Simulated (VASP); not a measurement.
# ZrHg (P4/mmm) in VASP: notebook

The runs below take ZrHg through single point, with BLYP, LDA, PBEsol.

Everything below comes from runs of VASP 6.6.1. Logs are shortened: lines on timing, memory, paths and dates and some standing lists are left out, and cuts for length are marked.

### Step 1. The cell of the first run

It takes space group P4/mmm (No. 123, tetragonal). Conventional cell: a = 3.147 Å, b = 3.147 Å, c = 4.170 Å, α = 90.00°, β = 90.00°, γ = 90.00°. Zr (site symmetry 4/mmm) has 8 Hg at 3.05 Å and 4 Zr at 3.15 Å within 4.0 Å. Within 4.0 Å of Hg (site symmetry 4/mmm) lie 8 Zr at 3.05 Å and 4 Hg at 3.15 Å.

### Step 2. Single point, BLYP

INCAR

```
PREC = Accurate ; ENCUT = 500
EDIFF = 1E-6 ; ISMEAR = 1
SIGMA = 0.1 ; LREAL = False
LASPH = True ; NELM = 120
ALGO = Normal ; ISIF = 2
LWAVE = False ; LCHARG = True
GGA = B5 ; ALDAX = 1.0
AGGAX = 1.0 ; AGGAC = 1.0
ALDAC = 0.0 ; LELF = True
LVHAR = True ; NBANDS = 19
GGA_COMPAT = False
```

KPOINTS

```
Automatic mesh
0
Gamma
  9 9 7
```

POSCAR

```
ZrHg
1.0
    3.1470000000      0.0000000000      0.0000000000
    0.0000000000      3.1470000000      0.0000000000
    0.0000000000      0.0000000000      4.1700000000
Zr Hg
1 1
Direct
    0.5000000000      0.5000000000      0.5000000000
    0.0000000000      0.0000000000      0.0000000000
```

Potentials or basis: VASP PAW PBE potentials, release 64 (Zr_sv, Hg).

On the command line:

```console
$ cat potpaw_PBE.64/Zr_sv/POTCAR potpaw_PBE.64/Hg/POTCAR > POTCAR
$ mpirun -np 1 vasp_std > vasp.out
```

OUTCAR:

```text
PREC = Accurate
   ENCUT = 500
   EDIFF = 1E-6
   ISMEAR = 1
   LREAL = False
   LASPH = True
   NELM = 120
   ISIF = 2
   GGA = B5

 ion  position               nearest neighbor table
   1  0.500  0.500  0.500-   2 3.05   2 3.05   2 3.05   2 3.05   2 3.05   2 3.05   2 3.05   2 3.05

   2  0.000  0.000  0.000-   1 3.05   1 3.05   1 3.05   1 3.05   1 3.05   1 3.05   1 3.05   1 3.05

  LATTYP: Found a simple tetragonal cell.
 ALAT       =     3.1470000000
 C/A-ratio  =     1.3250714967

  Lattice vectors:

 A1 = (   3.1470000000,   0.0000000000,   0.0000000000)
 A2 = (   0.0000000000,   3.1470000000,   0.0000000000)
 A3 = (   0.0000000000,   0.0000000000,   4.1700000000)

Analysis of symmetry for initial positions (statically):
=====================================================================
 Subroutine PRICEL returns:
 Original cell was already a primitive cell.

 Routine SETGRP: Setting up the symmetry group for a
 simple tetragonal supercell.

 Subroutine GETGRP returns: Found 16 space group operations
 (whereof 16 operations were pure point group operations)
 out of a pool of 16 trial point group operations.

The static configuration has the point symmetry D_4h.

Analysis of symmetry for dynamics (positions and initial velocities):
=====================================================================
 Subroutine PRICEL returns:
 Original cell was already a primitive cell.

 Routine SETGRP: Setting up the symmetry group for a
 simple tetragonal supercell.

 Subroutine GETGRP returns: Found 16 space group operations
 (whereof 16 operations were pure point group operations)
 out of a pool of 16 trial point group operations.

The dynamic configuration has the point symmetry D_4h.

 Subroutine INISYM returns: Found 16 space group operations
 (whereof 16 operations are pure point group operations),
 and found     1 'primitive' translations

----------------------------------------------------------------------------------------

                                     Primitive cell

  volume of cell :      41.2980

  direct lattice vectors                    reciprocal lattice vectors
     3.147000000  0.000000000  0.000000000     0.317762949  0.000000000  0.000000000
[... 80 lines left out ...]
   ISPIN  =      1    spin polarized calculation?
   LNONCOLLINEAR =      F non collinear calculations
   LSORBIT =      F    spin-orbit coupling
   LASPH  =      T    aspherical Exc in radial PAW
   ENCUT  =  500.0 eV  36.75 Ry    6.06 a.u.   5.74  5.74  7.60*2*pi/ulx,y,z
   NELM   =    120;   NELMIN=  2; NELMDL= -5     # of ELM steps
   EDIFF  = 0.1E-05   stopping-criterion for ELM
   LREAL  =      F    real-space projection
   EDIFFG = 0.1E-04   stopping-criterion for IOM
   NSW    =      0    number of steps for IOM
   IBRION =     -1    ionic relax: 0-MD 1-quasi-New 2-CG
   NFREE  =      0    steps in history (QN), initial steepest desc. (CG)
   ISIF   =      2    stress and relaxation
   ISYM   =      2    0-nonsym 1-usesym 2-fastsym
   POTIM  = 0.5000    time-step for ionic-motion
   TEBEG  =    0.0;   TEEND  =   0.0 temperature during run
   PSTRESS=    0.0 pullay stress
   NELECT =      24.0000    total number of electrons
   NUPDOWN=      -1.0000    fix difference up-down
   EMIN   =  10.00;   EMAX   =-10.00  energy-range for DOS
   EFERMI =   0.00;   METHOD = LEGACY
   ISMEAR =     1;   SIGMA  =   0.10  broadening in eV -4-tet -1-fermi 0-gaus
   EFERMI_NEDOS =   21; number of points for ismear=-14 and -15
   IALGO  =     38    algorithm
   IMIX   =      4    mixing-type and parameters
     AMIX     =   0.40;   BMIX     =  1.00
     AMIX_MAG =   1.60;   BMIX_MAG =  1.00
  volume/ion in A,a.u.               =      20.65       139.35
  Fermi-wavevector in a.u.,A,eV,Ry     =   1.366162  2.581671 25.393879  1.866397
  Thomas-Fermi vector in A             =   2.492326
   LORBIT       =      0    0 simple, 1 ext, 2 COOP (PROOUT), +10 PAW based schemes
   GGA     = B5    functional components
   LHFCALC =     F    Hartree Fock is set to
   AEXX    =    0.0000 exact exchange contribution
   IVDW    =     0    specifies the selected vdW correction
   LEPSILON=     F    determine dielectric tensor
   LRPA    =     F    only Hartree local field effects (RPA)
 non-spin polarized calculation
 Methfessel and Paxton  Order N= 1 SIGMA  =   0.10
  energy-cutoff  :      500.00
  volume of cell :       41.30
 maximum number of plane-waves:      1064
 NGX is ok and might be reduce to    24
   NGX = 11   NGY = 11   NGZ = 15

 number of electron      24.0000000 magnetization

 Free energy of the ion-electron system (eV)
  ---------------------------------------------------
  ext. energy  EPLUGINS =         0.00000000
  ---------------------------------------------------
  free energy    TOTEN  =        -7.05294799 eV

  energy without entropy =       -7.05378083  energy(sigma->0) =       -7.05322560

 E-fermi :   7.7541     XC(G=0): -11.0576

 val. band max:        7.7537812804   @ k =   0.3333   0.1111   0.4286
 cond. band min:       7.7738469014   @ k =   0.3333   0.0000   0.2857
 fundamental gap:      0.0200656210
 Fermi energy:         7.7541382535

 k-point     1 :       0.0000    0.0000    0.0000
  band No.  band energies     occupation
      1     -41.0904      2.00000
      2     -19.3409      2.00000
      3     -18.8686      2.00000
      4     -18.8686      2.00000
      5      -1.0570      2.00000
      6      -0.5742      2.00000
[... 505 lines left out ...]
      6      -0.0481      2.00000
[... 11 lines left out ...]
     18      17.2605      0.00000
     19      18.8802      0.00000

 [... further k-points ...]

------------------------ aborting loop because EDIFF is reached ----------------------------------------

  FORCE on cell =-STRESS in cart. coord.  units (eV):
  Direction    XX          YY          ZZ          XY          YZ          ZX
  --------------------------------------------------------------------------------------
  -------------------------------------------------------------------------------------
  Total        2.8233924      2.8233924      3.0462106      0.0000000      0.0000000      0.0000000
  in kB      109.5348395    109.5348395    118.1791766      0.0000000      0.0000000      0.0000000
  external PRESSURE =     112.4162852 kB  Pullay stress =       0.0000000 kB

 VOLUME and BASIS-vectors are now :
 -----------------------------------------------------------------------------
  energy-cutoff  :      500.00
  volume of cell :       41.30
      direct lattice vectors                 reciprocal lattice vectors
     3.147000000  0.000000000  0.000000000     0.317762949  0.000000000  0.000000000
     0.000000000  3.147000000  0.000000000     0.000000000  0.317762949  0.000000000
     0.000000000  0.000000000  4.170000000     0.000000000  0.000000000  0.239808153

 POSITION                                       TOTAL-FORCE (eV/Angst)
 -----------------------------------------------------------------------------------
      1.57350      1.57350      2.08500         0.000000      0.000000      0.000000
      0.00000      0.00000      0.00000         0.000000      0.000000      0.000000
 -----------------------------------------------------------------------------------
    total drift:                                0.000000      0.000000     -0.000000

  FREE ENERGIE OF THE ION-ELECTRON SYSTEM (eV)
  ---------------------------------------------------
  free  energy   TOTEN  =        -7.0529479863 eV

  energy  without entropy=       -7.0537808261  energy(sigma->0) =       -7.05322560
```

It took 33 s on 1 thread of AMD EPYC 7R13 (Zen 3), shared host; peak memory 0.14 GiB.

What came out:

- Free energy: -7.0529 eV
- Pressure: 11.2 GPa
- Band gap on the k mesh: zero (bands 12 and 13 overlap by 1.30 eV)

Caveat: the cell stands under pressure; the PAW data sets were made with another functional, which shifts forces and pressure a little; spin-orbit coupling is left out, which moves the levels of the heavy elements.

[end of part 1 of 2]

The gap in the log of VASP goes by the Fermi energy; the results here count the filled bands.